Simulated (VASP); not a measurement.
# Pt (an interface model) in VASP: single point with PBEsol

Aim: the single point of Pt (an interface model) with PBEsol.

All numbers are computed with VASP 6.6.1; they aren't measurements. Logs are shortened: lines on timing, memory, paths and dates and some standing lists are left out, and cuts for length are marked.

## Step 1: The cell of the first run

The cell holds layers of an interface, 36 atoms: a = 2.771 Å, b = 11.754 Å, c = 16.923 Å, α = 90.00°, β = 90.00°, γ = 90.00°.

## Step 2: Single point, PBEsol

Contents of INCAR:

```
SYSTEM = Pt
  PREC = Accurate
  ENCUT = 520
  EDIFF = 1E-7
  ISMEAR = 0
  SIGMA = 0.1
  LREAL = Auto
  LASPH = .True.
  NELM = 80
  ALGO = Normal
  ISIF = 2
  LWAVE = .False.
  LCHARG = .True.
  GGA = PS
  LELF = .True.
  LVHAR = .True.
  NBANDS = 204
  LUSENCCL = .False.
```

Contents of KPOINTS:

```
regular mesh
0
Gamma
  12 4 2
  0 0 0
```

Contents of POSCAR:

```
Pt
1.0
    2.7705009761      0.0000000000      0.0000000000
    0.0000000000     11.7542401649      0.0000000000
    0.0000000000      0.0000000000     16.9230058567
Pt
36
Direct
    0.0000000000      0.5555555556      0.0953895887
    0.0000000000      0.1111111111      0.2045309946
    0.0000000000      0.6666666667      0.3136724005
    0.0000000000      0.2222222222      0.4228138063
    0.0000000000      0.7777777778      0.0408188858
    0.0000000000      0.3333333333      0.1499602917
    1.0000000000      0.8888888889      0.2591016975
    0.0000000000      0.4444444444      0.3682431034
    0.5000000000      0.3888888889      0.0135335343
    0.5000000000      0.9444444444      0.1226749402
    0.5000000000      0.5000000000      0.2318163461
    0.5000000000      0.0555555556      0.3409577519
    0.5000000000      0.6111111111      0.4500991578
    0.5000000000      0.1666666667      0.0681042373
    0.5000000000      0.7222222222      0.1772456431
    0.5000000000      0.2777777778      0.2863870490
    0.5000000000      0.8333333333      0.3955284549
    0.0000000000      0.0000000000      0.4773845093
    0.0000000000      0.0555555556      0.8957467377
    0.0000000000      0.6111111111      0.7866053318
    0.0000000000      0.1666666667      0.6774639259
    0.0000000000      0.7222222222      0.5683225201
    0.0000000000      0.2777777778      0.9503174406
    0.0000000000      0.8333333333      0.8411760347
    1.0000000000      0.3888888889      0.7320346289
    0.0000000000      0.9444444444      0.6228932230
    0.5000000000      0.8888888889      0.9776027921
    0.5000000000      0.4444444444      0.8684613862
    0.5000000000      0.0000000000      0.7593199803
    0.5000000000      0.5555555556      0.6501785745
    0.5000000000      0.1111111111      0.5410371686
    0.5000000000      0.6666666667      0.9230320892
    0.5000000000      0.2222222222      0.8138906833
    0.5000000000      0.7777777778      0.7047492774
    0.5000000000      0.3333333333      0.5956078715
    0.0000000000      0.5000000000      0.5137518171
```

Potentials or basis: VASP PAW PBE potentials, release 64 (Pt).

Run with:

```bash
> cat potpaw_PBE.64/Pt/POTCAR > POTCAR
> mpirun -np 1 vasp_std > vasp.out
```

OUTCAR:

```text
SYSTEM = Pt
   PREC = Accurate
   ENCUT = 520
   EDIFF = 1E-7
   ISMEAR = 0
   LREAL = Auto
   LASPH = .True.
   NELM = 80
   ISIF = 2
   GGA = PS

 ion  position               nearest neighbor table
   1  0.000  0.556  0.095-  15 2.77  15 2.77   5 2.77   9 2.77   9 2.77  11 2.77  11 2.77   6 2.77
                            32 3.48  32 3.48
   2  0.000  0.111  0.205-  12 2.77  12 2.77   6 2.77   7 2.77  14 2.77  14 2.77  16 2.77  16 2.77
                            10 2.77  10 2.77
   3  0.000  0.667  0.314-  17 2.77  17 2.77  13 2.77  13 2.77   7 2.77  11 2.77  11 2.77   8 2.77
                            15 2.77  15 2.77
   4  0.000  0.222  0.423-  31 2.76  31 2.76  12 2.77  12 2.77   8 2.77  16 2.77  16 2.77  18 2.77
                            35 3.49  35 3.49
   5  0.000  0.778  0.041-  27 2.18  27 2.18  32 2.76  32 2.76  10 2.77  10 2.77   1 2.77  15 2.77
                            15 2.77  24 3.44
   6  0.000  0.333  0.150-  16 2.77  16 2.77  14 2.77  14 2.77   2 2.77  11 2.77  11 2.77   9 2.77
                             9 2.77   1 2.77  23 3.44
   7  0.000  0.889  0.259-  10 2.77  10 2.77   2 2.77   3 2.77  15 2.77  15 2.77  12 2.77  12 2.77
                            17 2.77  17 2.77
   8  0.000  0.444  0.368-  36 2.55  16 2.77  16 2.77   4 2.77  11 2.77  11 2.77  13 2.77  13 2.77
                             3 2.77
   9  0.500  0.389  0.014-  23 2.18  23 2.18  28 2.54  14 2.77   1 2.77   1 2.77   6 2.77   6 2.77
[... 37 lines left out ...]
  28  0.500  0.444  0.868-   9 2.54  25 2.77  25 2.77  23 2.77  23 2.77  33 2.77  20 2.77  20 2.77
                            32 2.77
  29  0.500  0.000  0.759-  34 2.77  26 2.77  26 2.77  33 2.77  21 2.77  21 2.77  24 2.77  24 2.77
                            19 2.77  19 2.77
  30  0.500  0.556  0.650-  20 2.77  20 2.77  22 2.77  22 2.77  34 2.77  25 2.77  25 2.77  36 2.77
                            36 2.77  35 2.77  13 3.45
  31  0.500  0.111  0.541-  18 2.19  18 2.19   4 2.76   4 2.76  35 2.77  21 2.77  21 2.77  26 2.77
                            26 2.77  12 3.45
  32  0.500  0.667  0.923-   5 2.76   5 2.76  27 2.77  24 2.77  24 2.77  20 2.77  20 2.77  28 2.77
                             1 3.48   1 3.48
  33  0.500  0.222  0.814-  19 2.77  19 2.77  28 2.77  23 2.77  23 2.77  29 2.77  25 2.77  25 2.77
                            21 2.77  21 2.77
  34  0.500  0.778  0.705-  24 2.77  24 2.77  26 2.77  26 2.77  30 2.77  29 2.77  22 2.77  22 2.77
                            20 2.77  20 2.77
  35  0.500  0.333  0.596-  21 2.77  21 2.77  31 2.77  36 2.77  36 2.77  25 2.77  25 2.77  30 2.77
                             4 3.49   4 3.49
  36  0.000  0.500  0.514-  13 2.19  13 2.19   8 2.55  22 2.77  35 2.77  35 2.77  30 2.77  30 2.77

  LATTYP: Found a simple orthorhombic cell.
 ALAT       =     2.7705009761
 B/A-ratio  =     4.2426406871
 C/A-ratio  =     6.1082836652

  Lattice vectors:

 A1 = (   2.7705009761,   0.0000000000,   0.0000000000)
 A2 = (   0.0000000000,  11.7542401649,   0.0000000000)
 A3 = (   0.0000000000,   0.0000000000,  16.9230058567)

Analysis of symmetry for initial positions (statically):
=====================================================================
 Subroutine PRICEL returns:
 Original cell was already a primitive cell.

 Routine SETGRP: Setting up the symmetry group for a
 simple orthorhombic supercell.

 Subroutine GETGRP returns: Found  4 space group operations
 (whereof  2 operations were pure point group operations)
 out of a pool of  8 trial point group operations.

The static configuration has the point symmetry C_1h.
 The point group associated with its full space group is C_2v.

Analysis of symmetry for dynamics (positions and initial velocities):
=====================================================================
 Subroutine PRICEL returns:
 Original cell was already a primitive cell.

 Routine SETGRP: Setting up the symmetry group for a
 simple orthorhombic supercell.

 Subroutine GETGRP returns: Found  4 space group operations
 (whereof  2 operations were pure point group operations)
 out of a pool of  8 trial point group operations.

The dynamic configuration has the point symmetry C_1h.
 The point group associated with its full space group is C_2v.

 Subroutine INISYM returns: Found  4 space group operations
 (whereof  2 operations are pure point group operations),
 and found     1 'primitive' translations

----------------------------------------------------------------------------------------

                                     Primitive cell

  volume of cell :     551.1000

  direct lattice vectors                    reciprocal lattice vectors
     2.770500976  0.000000000  0.000000000     0.360945551  0.000000000  0.000000000
     0.000000000 11.754240165  0.000000000     0.000000000  0.085075682  0.000000000
     0.000000000  0.000000000 16.923005857     0.000000000  0.000000000  0.059091157

  length of vectors
     2.770500976 11.754240165 16.923005857     0.360945551  0.085075682  0.059091157

  position of ions in fractional coordinates (direct lattice)
     0.000000000  0.555555556  0.095389589
     0.000000000  0.111111111  0.204530995
     0.000000000  0.666666667  0.313672401
     0.000000000  0.222222222  0.422813806
     0.000000000  0.777777778  0.040818886
     0.000000000  0.333333333  0.149960292
[... 28 lines left out ...]
     0.500000000  0.333333333  0.595607872
     0.000000000  0.500000000  0.513751817

  ion indices of the primitive-cell ions
   primitive index   ion index
                 1           1
                 2           2
                 3           3
                 4           4
                 5           5
                 6           6
[... 28 lines left out ...]
                35          35
                36          36

----------------------------------------------------------------------------------------

 KPOINTS: regular mesh

Automatic generation of k-mesh.
 Grid dimensions read from file:
 generate k-points for:   12    4    2

 Generating k-lattice:

  Cartesian coordinates                     Fractional coordinates (reciprocal lattice)
     0.030078796  0.000000000  0.000000000     0.083333333  0.000000000  0.000000000
     0.000000000  0.021268921  0.000000000     0.000000000  0.250000000  0.000000000
     0.000000000  0.000000000  0.029545579     0.000000000  0.000000000  0.500000000

  Length of vectors
     0.030078796  0.021268921  0.029545579

  Shift w.r.t. Gamma in fractional coordinates (k-lattice)
     0.000000000  0.000000000  0.000000000

 Subroutine IBZKPT returns following result:
 ===========================================

 Found     42 irreducible k-points:

 Following reciprocal coordinates:
            Coordinates               Weight
  0.000000  0.000000  0.000000      1.000000
  0.083333  0.000000  0.000000      2.000000
  0.166667  0.000000  0.000000      2.000000
  0.250000  0.000000  0.000000      2.000000
  0.333333  0.000000  0.000000      2.000000
  0.416667  0.000000  0.000000      2.000000
[... 16 lines left out ...]
  0.083333  0.000000  0.500000      2.000000
  0.166667  0.000000  0.500000      2.000000
 [... further k-points ...]
   k-points           NKPTS =     42   k-points in BZ     NKDIM =     42   number of bands    NBANDS=    204
   number of dos      NEDOS =    301   number of ions     NIONS =     36
   total plane-waves  NPLWV = 272160
   dimension x,y,z NGX =    24 NGY =   90 NGZ =  126
   dimension x,y,z NGXF=    48 NGYF=  180 NGZF=  252
   ions per type =              36
   NGX,Y,Z   is equivalent  to a cutoff of  14.40, 12.73, 12.38 a.u.
   NGXF,Y,Z  is equivalent  to a cutoff of  28.80, 25.46, 24.76 a.u.
 SYSTEM =  Pt
   PREC   = accura    normal or accurate (medium, high low for compatibility)
   ISTART =      0    job   : 0-new  1-cont  2-samecut
   ICHARG =      2    charge: 1-file 2-atom 10-const
   ISPIN  =      1    spin polarized calculation?
   LNONCOLLINEAR =      F non collinear calculations
   LSORBIT =      F    spin-orbit coupling
   LASPH  =      T    aspherical Exc in radial PAW
   ENCUT  =  520.0 eV  38.22 Ry    6.18 a.u.   5.15 21.86 31.47*2*pi/ulx,y,z
   NELM   =     80;   NELMIN=  2; NELMDL= -5     # of ELM steps
   EDIFF  = 0.1E-06   stopping-criterion for ELM
   LREAL  =      T    real-space projection
   EDIFFG = 0.1E-05   stopping-criterion for IOM
   NSW    =      0    number of steps for IOM
   IBRION =     -1    ionic relax: 0-MD 1-quasi-New 2-CG
   NFREE  =      0    steps in history (QN), initial steepest desc. (CG)
   ISIF   =      2    stress and relaxation
   ISYM   =      2    0-nonsym 1-usesym 2-fastsym
   POTIM  = 0.5000    time-step for ionic-motion
   TEBEG  =    0.0;   TEEND  =   0.0 temperature during run
   PSTRESS=    0.0 pullay stress
   NELECT =     360.0000    total number of electrons
   NUPDOWN=      -1.0000    fix difference up-down
   EMIN   =  10.00;   EMAX   =-10.00  energy-range for DOS
   EFERMI =   0.00;   METHOD = LEGACY
   ISMEAR =     0;   SIGMA  =   0.10  broadening in eV -4-tet -1-fermi 0-gaus
   EFERMI_NEDOS =   21; number of points for ismear=-14 and -15
   IALGO  =     38    algorithm
   IMIX   =      4    mixing-type and parameters
     AMIX     =   0.40;   BMIX     =  1.00
     AMIX_MAG =   1.60;   BMIX_MAG =  1.00
  volume/ion in A,a.u.               =      15.31       103.31
  Fermi-wavevector in a.u.,A,eV,Ry     =   1.420470  2.684300 27.452969  2.017736
  Thomas-Fermi vector in A             =   2.541382
   LORBIT       =      0    0 simple, 1 ext, 2 COOP (PROOUT), +10 PAW based schemes
   GGA     = PS    functional components
   LHFCALC =     F    Hartree Fock is set to
   AEXX    =    0.0000 exact exchange contribution
   IVDW    =     0    specifies the selected vdW correction
   LEPSILON=     F    determine dielectric tensor
   LRPA    =     F    only Hartree local field effects (RPA)
 non-spin polarized calculation
 Gauss-broadening in eV      SIGMA  =   0.10
  energy-cutoff  :      520.00
  volume of cell :      551.10
 maximum number of plane-waves:     14922
 NGX is ok and might be reduce to    24
   NGX = 11   NGY = 43   NGZ = 63

 number of electron     359.9999993 magnetization

 Free energy of the ion-electron system (eV)
  ---------------------------------------------------
  ext. energy  EPLUGINS =         0.00000000
  ---------------------------------------------------
  free energy    TOTEN  =      -234.14111238 eV

  energy without entropy =     -233.87552452  energy(sigma->0) =     -234.00831845

 E-fermi :  10.8938     XC(G=0): -13.4625

 val. band max:       10.8937426525   @ k =   0.5000   0.2500   0.5000
 cond. band min:      10.8940146409   @ k =   0.5000   0.2500   0.0000
 fundamental gap:      0.0002719884
 Fermi energy:        10.8938460306

 k-point     1 :       0.0000    0.0000    0.0000
  band No.  band energies     occupation
      1       0.4507      2.00000
      2       0.9764      2.00000
      3       1.2382      2.00000
      4       1.3561      2.00000
      5       1.3762      2.00000
      6       1.9480      2.00000
[... 4669 lines left out ...]
    191      11.3216      0.00000
    192      11.3219      0.00000

 [... further k-points ...]

 [bands above 192 left out]

------------------------ aborting loop because EDIFF is reached ----------------------------------------

  FORCE on cell =-STRESS in cart. coord.  units (eV):
  Direction    XX          YY          ZZ          XY          YZ          ZX
  --------------------------------------------------------------------------------------
  -------------------------------------------------------------------------------------
  Total       64.2058383     49.8929942     52.4135051      0.0000000      0.0000000      0.0000000
  in kB      186.6614911    145.0506829    152.3784015      0.0000000      0.0000000      0.0000000
  external PRESSURE =     161.3635252 kB  Pullay stress =       0.0000000 kB

 VOLUME and BASIS-vectors are now :
 -----------------------------------------------------------------------------
  energy-cutoff  :      520.00
  volume of cell :      551.10
      direct lattice vectors                 reciprocal lattice vectors
     2.770500976  0.000000000  0.000000000     0.360945551  0.000000000  0.000000000
     0.000000000 11.754240165  0.000000000     0.000000000  0.085075682  0.000000000
     0.000000000  0.000000000 16.923005857     0.000000000  0.000000000  0.059091157

 POSITION                                       TOTAL-FORCE (eV/Angst)
 -----------------------------------------------------------------------------------
      0.00000      6.53013      1.61428         0.000000      0.311417     -0.464309
      0.00000      1.30603      3.46128         0.000000      0.022126     -0.258117
      0.00000      7.83616      5.30828         0.000000      0.072924     -0.085693
      0.00000      2.61205      7.15528         0.000000      1.039623      0.094212
      0.00000      9.14219      0.69078         0.000000    -11.273136      8.870206
      0.00000      3.91808      2.53778         0.000000      0.370177      0.345166
[... 28 lines left out ...]
      1.38525      3.91808     10.07948         0.000000     -0.309026     -0.465203
      0.00000      5.87712      8.69423         0.000000    -11.022386      9.801528
 -----------------------------------------------------------------------------------
    total drift:                                0.000000     -0.000034      0.000034

  FREE ENERGIE OF THE ION-ELECTRON SYSTEM (eV)
  ---------------------------------------------------
  free  energy   TOTEN  =      -234.1411123823 eV

  energy  without entropy=     -233.8755245193  energy(sigma->0) =     -234.00831845
```

Run time: 29 min. Hardware: 1 × NVIDIA H100 80GB with 1 thread of Intel Xeon Platinum 8481C at 2.70GHz (Sapphire Rapids), shared host; peak memory 3.4 GiB.

Results:

```yaml
Free_energy: -234.1411 eV
Pressure: 16.1 GPa
Largest_force: 15.003 eV/Å
Band_gap_on_the_k_mesh: zero (bands 180 and 181 overlap by 0.79 eV)
```

Forces in eV/Å, atoms in the order of the input:
```
Pt    0.000   0.311  -0.464
Pt    0.000   0.022  -0.258
Pt    0.000   0.073  -0.086
Pt    0.000   1.040   0.094
Pt    0.000 -11.273   8.870
Pt    0.000   0.370   0.345
Pt    0.000   0.117   0.163
Pt    0.000  -0.636  -0.770
Pt    0.000  11.212   9.969
Pt    0.000   0.649   0.829
Pt    0.000  -0.115  -0.159
Pt    0.000  -0.368  -0.341
Pt    0.000  11.080  -8.736
Pt    0.000  -1.058  -0.077
Pt    0.000  -0.073   0.088
Pt    0.000  -0.020   0.267
Pt    0.000  -0.309   0.465
Pt    0.000 -11.022  -9.802
Pt    0.000   0.311   0.464
Pt    0.000   0.022   0.258
Pt    0.000   0.073   0.086
Pt    0.000   1.040  -0.094
Pt    0.000 -11.273  -8.870
Pt    0.000   0.370  -0.345
Pt    0.000   0.117  -0.163
Pt    0.000  -0.636   0.770
Pt    0.000  11.212  -9.969
Pt    0.000   0.649  -0.829
Pt    0.000  -0.115   0.159
Pt    0.000  -0.368   0.341
Pt    0.000  11.080   8.736
Pt    0.000  -1.058   0.077
Pt    0.000  -0.073  -0.088
Pt    0.000  -0.020  -0.267
Pt    0.000  -0.309  -0.465
Pt    0.000 -11.022   9.802
```

Caveat: the PAW data sets were made with another functional, which shifts forces and pressure a little; spin-orbit coupling is left out, which moves the levels of the heavy elements.
